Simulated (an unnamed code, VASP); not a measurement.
# ZrO2 (Cubic zirconia): VASP beside the unnamed code, part 2 of 2

One calculation is typed for both programs; each brings its own data sets. How far apart do they land? The cell is taken from a series of runs on this material, whose earlier steps may have relaxed, scaled, displaced or heated it; both programs get it as it stands.

VASP 6.6.1 and the unnamed code.

So far: The starting structure; VASP: zone-centre phonons, LDA.

## 2. VASP: zone-centre phonons, LDA (continued)

Level of this step: LDA; plane waves and PAW (O, Zr_sv) (VASP).

Numbers of over 12 decimals in the logs are rounded to 6 here.

From OUTCAR (step 2):

```text
ion  position               nearest neighbor table
   1  0.250  0.250  0.250-   3 2.15   3 2.15   3 2.15   3 2.15
   2  0.750  0.750  0.750-   3 2.15   3 2.15   3 2.15   3 2.15
   3  0.000  0.000  0.000-   2 2.15   2 2.15   2 2.15   1 2.15   2 2.15   1 2.15   1 2.15   1 2.15

  LATTYP: Found a face centered cubic cell.
 ALAT       =     4.9585400900

 Subroutine GETGRP returns: Found 48 space group operations
 (whereof 48 operations were pure point group operations)

The static configuration has the point symmetry O_h .

 Found     29 irreducible k-points:

   k-points           NKPTS =     29   k-points in BZ     NKDIM =     29   number of bands    NBANDS=     18

   dimension x,y,z NGX =    28 NGY =   28 NGZ =   28
   dimension x,y,z NGXF=    56 NGYF=   56 NGZF=   56

   ENCUT  =  600.0 eV  44.10 Ry    6.64 a.u.   7.00  7.00  7.00*2*pi/ulx,y,z

   NELECT =      24.0000    total number of electrons

 k-points in reciprocal lattice and weights: Automatic mesh
   0.00000000  0.00000000  0.00000000       0.002
   0.12500000  0.00000000  0.00000000       0.016
   0.25000000  0.00000000  0.00000000       0.016
   0.37500000  0.00000000  0.00000000       0.016
   0.50000000  0.00000000  0.00000000       0.008
   0.12500000  0.12500000  0.00000000       0.012
   0.25000000  0.12500000  0.00000000       0.047
   0.37500000  0.12500000  0.00000000       0.047
   0.50000000  0.12500000  0.00000000       0.047
[...]
-0.37500000  0.50000000  0.12500000       0.023
  -0.25000000  0.50000000  0.25000000       0.012

 average (electrostatic) potential at core
       1 -66.8085       2 -66.8085       3 -74.3031

  Total        2.4178628      2.4178628      2.4178628      0.0000000     -0.0000000      0.0000000
  in kB      127.0985921    127.0985921    127.0985921      0.0000000     -0.0000000      0.0000000
  external PRESSURE =     127.0985921 kB  Pullay stress =       0.0000000 kB

  energy-cutoff  :      600.00
  volume of cell :       30.48
      direct lattice vectors                 reciprocal lattice vectors
     0.000000000  2.479270045  2.479270045    -0.201672263  0.201672263  0.201672263
     2.479270045  0.000000000  2.479270045     0.201672263 -0.201672263  0.201672263
     2.479270045  2.479270045  0.000000000     0.201672263  0.201672263 -0.201672263

 POSITION                                       TOTAL-FORCE (eV/Angst)
 -----------------------------------------------------------------------------------
      1.23964      1.23964      1.23964         0.000000     -0.000000      0.000000
      3.71891      3.71891      3.71891        -0.000000      0.000000     -0.000000
      0.00000      0.00000      0.00000        -0.000000      0.000000     -0.000000
 -----------------------------------------------------------------------------------
    total drift:                                0.000000      0.000000      0.000000

 MACROSCOPIC STATIC DIELECTRIC TENSOR (including local field effects in DFT)
 ------------------------------------------------------
           5.782339    -0.000000     0.000000
          -0.000000     5.782339     0.000000
           0.000000     0.000000     5.782339
 ------------------------------------------------------

 PIEZOELECTRIC TENSOR (including local field effects)  for field in x, y, z        (C/m^2)
          XX          YY          ZZ          XY          YZ          ZX
  --------------------------------------------------------------------------------
  x     0.00000     0.00000     0.00000     0.00000     0.00000     0.00000
  y     0.00000     0.00000     0.00000     0.00000     0.00000     0.00000
  z     0.00000     0.00000     0.00000     0.00000     0.00000     0.00000

 BORN EFFECTIVE CHARGES (including local field effects) (in |e|, cummulative output)
 ---------------------------------------------------------------------------------
 ion    1
    1    -2.87812     0.00000     0.00000
    2     0.00000    -2.87812     0.00000
    3    -0.00000     0.00000    -2.87812
 ion    2
    1    -2.87812     0.00000     0.00000
    2     0.00000    -2.87812     0.00000
    3    -0.00000     0.00000    -2.87812
 ion    3
    1     5.75623    -0.00000     0.00000
    2     0.00000     5.75623     0.00000
    3     0.00000     0.00000     5.75623

 Eigenvectors and eigenvalues of the dynamical matrix
 ----------------------------------------------------

   1 f  =   18.610870 THz   116.935546 2PiTHz  620.791809 cm-1    76.968340 meV
             X         Y         Z           dx          dy          dz
      1.239635  1.239635  1.239635     0.487991    0.350152   -0.373173
      3.718905  3.718905  3.718905    -0.487991   -0.350152    0.373173
      0.000000  0.000000  0.000000    -0.000000   -0.000000    0.000000

   2 f  =   18.610870 THz   116.935546 2PiTHz  620.791809 cm-1    76.968340 meV
             X         Y         Z           dx          dy          dz
      1.239635  1.239635  1.239635     0.511727   -0.333910    0.355864
      3.718905  3.718905  3.718905    -0.511727    0.333910   -0.355864
      0.000000  0.000000  0.000000     0.000000   -0.000000    0.000000

   3 f  =   18.610870 THz   116.935546 2PiTHz  620.791809 cm-1    76.968340 meV
             X         Y         Z           dx          dy          dz
      1.239635  1.239635  1.239635    -0.000000   -0.515653   -0.483841
      3.718905  3.718905  3.718905    -0.000000    0.515653    0.483841
      0.000000  0.000000  0.000000     0.000000    0.000000    0.000000

   4 f  =    9.418267 THz    59.176716 2PiTHz  314.159568 cm-1    38.950805 meV
             X         Y         Z           dx          dy          dz
      1.239635  1.239635  1.239635    -0.608644    0.000000    0.000000
      3.718905  3.718905  3.718905    -0.608644    0.000000   -0.000000
      0.000000  0.000000  0.000000     0.509023    0.000000    0.000000

   5 f  =    9.418267 THz    59.176716 2PiTHz  314.159568 cm-1    38.950805 meV
             X         Y         Z           dx          dy          dz
      1.239635  1.239635  1.239635    -0.000000   -0.000000   -0.608644
      3.718905  3.718905  3.718905    -0.000000   -0.000000   -0.608644
      0.000000  0.000000  0.000000     0.000000    0.000000    0.509023

   6 f  =    9.418267 THz    59.176716 2PiTHz  314.159568 cm-1    38.950805 meV
             X         Y         Z           dx          dy          dz
      1.239635  1.239635  1.239635    -0.000000   -0.608644    0.000000
      3.718905  3.718905  3.718905    -0.000000   -0.608644    0.000000
      0.000000  0.000000  0.000000    -0.000000    0.509023    0.000000

   7 f/i=    0.006287 THz     0.039500 2PiTHz    0.209698 cm-1     0.025999 meV
             X         Y         Z           dx          dy          dz
      1.239635  1.239635  1.239635     0.338799    0.120005    0.019143
      3.718905  3.718905  3.718905     0.338799    0.120005    0.019143
      0.000000  0.000000  0.000000     0.810211    0.286981    0.045778

   8 f/i=    0.006287 THz     0.039500 2PiTHz    0.209698 cm-1     0.025999 meV
             X         Y         Z           dx          dy          dz
      1.239635  1.239635  1.239635    -0.033646    0.038150    0.356321
      3.718905  3.718905  3.718905    -0.033646    0.038150    0.356321
      0.000000  0.000000  0.000000    -0.080461    0.091233    0.852114

   9 f/i=    0.006287 THz     0.039500 2PiTHz    0.209698 cm-1     0.025999 meV
             X         Y         Z           dx          dy          dz
      1.239635  1.239635  1.239635     0.116771   -0.337188    0.047128
      3.718905  3.718905  3.718905     0.116771   -0.337188    0.047128
      0.000000  0.000000  0.000000     0.279249   -0.806358    0.112702

 MACROSCOPIC STATIC DIELECTRIC TENSOR IONIC CONTRIBUTION
 ------------------------------------------------------
          22.907369    -0.000000    -0.000000
          -0.000000    22.907369    -0.000000
          -0.000000    -0.000000    22.907369
 ------------------------------------------------------

 ELASTIC MODULI CONTR FROM IONIC RELAXATION (kBar)
 Direction    XX          YY          ZZ          XY          YZ          ZX
 --------------------------------------------------------------------------------
 XX          -0.0000     -0.0000     -0.0000      0.0000      0.0000      0.0000
 YY          -0.0000     -0.0000     -0.0000      0.0000      0.0000      0.0000
 ZZ          -0.0000     -0.0000     -0.0000      0.0000      0.0000      0.0000
 XY           0.0000      0.0000      0.0000   -517.6249     -0.0000      0.0000
 YZ           0.0000      0.0000      0.0000     -0.0000   -517.6249     -0.0000
 ZX           0.0000      0.0000      0.0000      0.0000     -0.0000   -517.6249
 --------------------------------------------------------------------------------

 PIEZOELECTRIC TENSOR IONIC CONTR  for field in x, y, z        (C/m^2)
          XX          YY          ZZ          XY          YZ          ZX
  --------------------------------------------------------------------------------
  x     0.00000     0.00000     0.00000    -0.00000    -0.00000    -0.00000
  y    -0.00000     0.00000     0.00000    -0.00000    -0.00000     0.00000
  z     0.00000     0.00000     0.00000     0.00000     0.00000    -0.00000
```

## 3. The unnamed code: zone-centre phonons, LDA

The unnamed code runs on its PAW soft_1 files.

The same cell, functional (in two slightly different forms) and mesh now go to the unnamed code, which takes its cutoff from its data sets.

Input file input.yaml:

```yaml
crystal:
  lattice:
    - [0.0, 2.479270045, 2.479270045]
    - [2.479270045, 0.0, 2.479270045]
    - [2.479270045, 2.479270045, 0.0]
  atoms:
    - { symbol: O, position: [0.25, 0.25, 0.25] }
    - { symbol: O, position: [0.75, 0.75, 0.75] }
    - { symbol: Zr, position: [0.0, 0.0, 0.0] }
kpoints:
  mp_grid: { grid: [8, 8, 8] }
hamiltonian:
  xc: lda
  pseudopotentials: { kind: paw, paw: { folder: soft_1 }, xc_functional: pbe }
scf:
  occupations: { method: fixed }
output:
  eigenvalues: true
phonons:
  method: dfpt
  dielectric: true
  rigid_motions: translations
```

Run with:

```sh
$ dft run input.yaml --threads 4 --pin off --max-ram 10240MiB --backend cpu --events-out ev --progress --plain --runs-dir out
```

Log:

```text
Engine: dft, aarch64-unknown-linux-gnu
Pseudopotentials: kind: paw
Pseudopotential: O, paw, valence charge 6, recommended cutoff 420 eV (normal), soft_1/O.paw
Pseudopotential: Zr, paw, valence charge 12, recommended cutoff 420 eV (normal), soft_1/Zr.paw
Functional definition: SPW92
  exchange = slater_x
  correlation = pw_c
Crystal: 3 atoms, lattice volume = 30.479 Å³
Basis set: ecut = 420 eV, 609 PW (Γ), exchange–correlation on 48×48×48 points (8 copies of the dense FFT grid, shifted against one another)
Bands: 16, of which v1, the nominal top of the filled ones, is band 12 counted from 1 (11 counted from 0)
Symmetry: 48 space group operations
k-points: 95 of 512 (irreducible under 4 space group operations, time reversal used)
Non-local potential: O, projectors of the file, l = 0: 2, l = 1: 2, l = 2: 1
Non-local potential: Zr, projectors of the file, l = 0: 3, l = 1: 2, l = 2: 2, l = 3: 1
PAW form: soft (Blöchl's): semilocal exchange-correlation on the pseudo side does not see the compensation charge
PAW frozen core: O, regenerated for the run's functional, and the local potential with it (the file was generated under x = pbe(κ = 0.804, μ = 0.219515), c = pbe(β = 0.066725))
PAW frozen core: Zr, regenerated for the run's functional, and the local potential with it (the file was generated under x = pbe(κ = 0.804, μ = 0.219515), c = pbe(β = 0.066725))
PAW one-centre angular grid: O, 110 points (default); XC on 64 Gauss nodes
PAW one-centre angular grid: Zr, 590 points (default); XC on 64 Gauss nodes
Initial density: superposition of atomic densities (chi_scale 0.1, normalization cell, long waves kept (reshape's long-wave potential 0.00 eV rms))
Initial wavefunctions: pseudopotential atomic-orbital guess
Functional: x = slater, c = lda
SCF iter   1: F=—  HF=-5193.750795 eV  |F-HF|=—  |Δ(HF+E_count)|=         —  Δρ=6.09e-2  dr2=1.07e0  ethr=3.10e-3  ⟨swp⟩=4.0  Hψ=6744  notcnv=0  defer=187
preconditioner: auto → none  [insulator: Δε(μ)=3.921 eV  Ē_g=17.944 eV  n_scr=14 (ndim 8)  ℏωp=31.5 eV  f_vac=0.000  ε∞_Penn≈4.1]
SCF iter   2: F=—  HF=-5193.567504 eV  |F-HF|=—  |Δ(HF+E_count)|=   1.83e-1  Δρ=3.86e-2  dr2=2.46e-1  ethr=3.10e-3  ⟨swp⟩=2.6  Hψ=3180  notcnv=0  defer=188
SCF iter   3: F=—  HF=-5193.548102 eV  |F-HF|=—  |Δ(HF+E_count)|=   1.94e-2  Δρ=1.70e-2  dr2=9.69e-2  ethr=1.02e-3  ⟨swp⟩=2.1  Hψ=2448  notcnv=0  defer=190
SCF iter   4: F=—  HF=-5193.532671 eV  |F-HF|=—  |Δ(HF+E_count)|=   1.54e-2  Δρ=2.86e-3  dr2=1.14e-3  ethr=4.04e-4  ⟨swp⟩=2.0  Hψ=2327  notcnv=0  defer=190
SCF iter   5: F=—  HF=-5193.533185 eV  |F-HF|=—  |Δ(HF+E_count)|=   5.14e-4  Δρ=3.31e-4  dr2=1.58e-5  ethr=4.74e-6  ⟨swp⟩=2.0  Hψ=2878  notcnv=0  defer=190
SCF iter   6: F=—  HF=-5193.533190 eV  |F-HF|=—  |Δ(HF+E_count)|=   5.37e-6  Δρ=8.46e-5  dr2=2.25e-6  ethr=6.59e-8  ⟨swp⟩=2.6  Hψ=2693  notcnv=0  defer=10
SCF iter   7: F=—  HF=-5193.533190 eV  |F-HF|=—  |Δ(HF+E_count)|=   5.34e-7  Δρ=1.64e-5  dr2=8.34e-8  ethr=9.38e-9  ⟨swp⟩=2.7  Hψ=2580  notcnv=0
SCF iter   8: F=—  HF=-5193.533190 eV  |F-HF|=—  |Δ(HF+E_count)|=   2.01e-8  Δρ=1.28e-6  dr2=4.97e-10  ethr=3.48e-10  ⟨swp⟩=2.6  Hψ=2719  notcnv=0
SCF iter   9: F=-5193.533190 eV  HF=-5193.533190 eV  |F-HF|=9.09e-13  |Δ(HF+E_count)|=  1.31e-10  Δρ=8.05e-8  dr2=1.32e-12  ethr=1.00e-12  ⟨swp⟩=8.5  Hψ=8942  notcnv=0
SCF 1 converged in 9 iterations: F = -5193.533190 eV  dr2 = 1.32e-12
  greatest PAW one-centre occupation: 0.994 electrons in one spin orbital (limit 2), on the Zr atom at site 2 (counted from 0), in its partial waves of l = 0
DFPT response loops at Γ: preconditioner auto → none (the input reference at scf.mixing.eps_inf says where Resta's filter doesn't serve); β = 0.50; Broyden in place of MSR1
SCF converged after 9 iterations
Free energy (F): -5193.533190 eV
Harris-Foulkes:  -5193.533190 eV  (|F-HF|=9.09e-13)
Internal energy: -5193.533190 eV  (E = F + TS)
E sigma→0 (E₀):  -5193.533190 eV
Fermi energy:    13.058135 eV
--- Per-component energies (eV) ---
  E_band       = -37.608051
  E_kinetic    = 660.330437
  E_local      = -1054.899721  (includes V_loc(G=0)·N_el)
  E_nonlocal   = 185.050461
  E_hartree    = 363.433019
  E_xc         = -298.255193
  E_vxc        = -368.581540  (∫ρ·V_xc dr)
  E_paw        = -3162.517239  (= ΣΔE_a)
  E_vpaw       = -186.375292  (= ΣTr[D̂ρ^β])
  E_aug_tail   = 0.001581  (compensation charges beyond the density's cutoff)
  E_ewald      = -1887.240778
  E_core_change = 0.564243  (= ΣΔE_core)
  E_smearing   = -0.000000  (= −TS)
  E_closure    = 0.000000  (closes the sum)
  Σ components = -5193.533190   (vs F -5193.533190, Δ=0.00e0)
--- Band table (eV; the first three rows and the last of 95) ---
  k-point 0: bands = [... 8 lower, 7.3032, 12.4854, 12.4854, 12.4854, 16.5134, 16.5134, 20.0161, 23.4321]
  k-point 1: bands = [... 8 lower, 7.7993, 12.1103, 12.1674, 12.1674, 16.8597, 16.8597, 20.4739, 22.8107]
  k-point 2: bands = [... 8 lower, 8.9352, 11.3587, 11.6367, 11.6367, 17.3502, 17.3502, 20.3237, 22.6552]
  k-point 94: bands = [... 8 lower, 10.5293, 10.5293, 11.5655, 12.8296, 17.7477, 17.9496, 20.0717, 20.0717]
--- Phonons (Γ-DFPT): 2 representative perturbations + reference, on 95 of 512 k-points (Σ response iterations 6) ---
  k mesh reduced under 4 symmetry operations, with k and −k counted as one. Each operation leaves every solved perturbation unchanged. A smaller set is not considered because the run solves the response to a homogeneous field
  ASR residual: 2.922e-5 → 0.000e0 eV/Å²; symmetrization residual: 7.221e-7 eV/Å²
  ASR residual per site (eV/Å²): 2.92e-5 2.92e-5 2.37e-5
  Γ frequencies (cm⁻¹): 0.00 0.00 0.00 306.91 306.91 306.91 616.97 616.97 616.97
  ε∞ (high-frequency dielectric tensor):
        5.768700    -0.000000    -0.000000
        0.000000     5.768700     0.000000
       -0.000000    -0.000000     5.768700
  ε⁰ (static dielectric tensor: ions relaxed, cell fixed):
       29.751494    -0.000000    -0.000000
       -0.000000    29.751494    -0.000000
       -0.000000    -0.000000    29.751494
  ε⁰ − ε∞ (ionic part):
       23.982794    -0.000000    -0.000000
       -0.000000    23.982794    -0.000000
       -0.000000    -0.000000    23.982794
  softest optical mode at Γ: 306.91 cm⁻¹; the repairs (sum rule, projections) moved no ω² at Γ by more than (0.78 cm⁻¹)²
  Born effective charges Z* (e; rows j = field, columns β = displacement):
    site 0:
        -2.87866    0.00000   -0.00000
         0.00000   -2.87866   -0.00000
         0.00000    0.00000   -2.87866
    site 1:
        -2.87866    0.00000   -0.00000
         0.00000   -2.87866   -0.00000
         0.00000    0.00000   -2.87866
    site 2:
         5.75732   -0.00000    0.00000
        -0.00000    5.75732    0.00000
        -0.00000   -0.00000    5.75732
  Z* charge neutrality: 4.132e-6 e pre-enforcement
  k-mesh period / interband length: 28.0 Å / 1.39 Å = 20.15 at k = (0.0000, 0.0000, 0.0000), direct gap 4.028 eV — 14 or more, which is no proof of convergence
  optical modes at Γ without the LO–TO term, one row a degenerate level:
      ω (cm⁻¹)  modes    IR ((D/Å)²/amu)
        306.91      3            96.8464
        616.97      3             0.0000
  optical modes at Γ + LO–TO along q̂ = [1.0000, 0.0000, 0.0000]:
      ω (cm⁻¹)  modes    IR ((D/Å)²/amu)
        306.91      2            64.5643
        616.97      3             0.0000
        696.99      1            32.2821
  optical modes at Γ + LO–TO along q̂ = [0.0000, 1.0000, 0.0000]:
      ω (cm⁻¹)  modes    IR ((D/Å)²/amu)
        306.91      2            64.5643
        616.97      3             0.0000
        696.99      1            32.2821
  optical modes at Γ + LO–TO along q̂ = [0.0000, 0.0000, 1.0000]:
      ω (cm⁻¹)  modes    IR ((D/Å)²/amu)
        306.91      2            64.5643
        616.97      3             0.0000
        696.99      1            32.2821
```

Elapsed: 10 s, on 4 threads of Arm Neoverse N1, shared host; peak memory 0.45 GiB.

Reading the cycles: dr2 is the Hartree energy of the density residual (eV), the measure of convergence; HF is the Harris–Foulkes estimate of the energy, which meets the free energy F at convergence.

## 4. Differences

Known differences besides the potentials themselves: the two LDA forms differ slightly; fixed occupations in the unnamed code, narrow Gaussian smearing in VASP; the cutoff is 420 eV in the unnamed code and 600 eV in VASP; VASP's log shows a relativistic correction to its local exchange, the unnamed code's none. Total energies have different zeros and are not compared.

The two programs side by side:

| quantity | unnamed code | VASP | difference |
| --- | --- | --- | --- |
| ε∞ xx | 5.77 | 5.78 | -0.24 % |
| ε∞ yy | 5.77 | 5.78 | -0.24 % |
| ε∞ zz | 5.77 | 5.78 | -0.24 % |
| Born charge of O1 (mean of the diagonal) (e) | -2.88 | -2.88 | 0.00 |
| Born charge of Zr3 (mean of the diagonal) (e) | 5.76 | 5.76 | 0.00 |
| optical mode 1 to 3 (cm⁻¹) | 306.9 | 314.2 | -2.31 % |
| optical mode 4 to 6 (cm⁻¹) | 617.0 | 620.8 | -0.62 % |

Modes are paired by rising frequency, not by their patterns, so a pair may set unlike modes beside each other; they are those without the splitting of longitudinal modes.

## 5. What came out

| Property | Result |
| --- | --- |
| r.m.s. difference of the optical zone-centre modes, each program's sorted by frequency (zone-centre phonons, LDA) | 5.8 cm⁻¹ |
| difference in optical mode 1 to 3 (zone-centre phonons, LDA) | -2.3 % |

**Reading.** The r.m.s. difference of the optical zone-centre modes, each program's sorted by frequency is 5.8 cm⁻¹ (zone-centre phonons, LDA). Among the rows given in per cent, the largest difference of the zone-centre phonons, LDA pair is in optical mode 1 to 3, -2.3 %. Such differences can come from data sets, numerical settings and the points named under the comparisons, not from the functional's error against experiment.

[Lines on the potential files, build, host, timing and source positions are cut from VASP's logs without a mark.]

[Logs are printed without paths, hosts, clocks, repeated set-up lines and the standing remarks that a program may print on its own settings, such as how far it seeks lower states.]

[Hosts, paths, dates, database ids (printed as entryN), source tags and the programs' standing remarks are cut or masked in the printed files.]

[VASP runs that did not converge can be left out without a line of their own.]
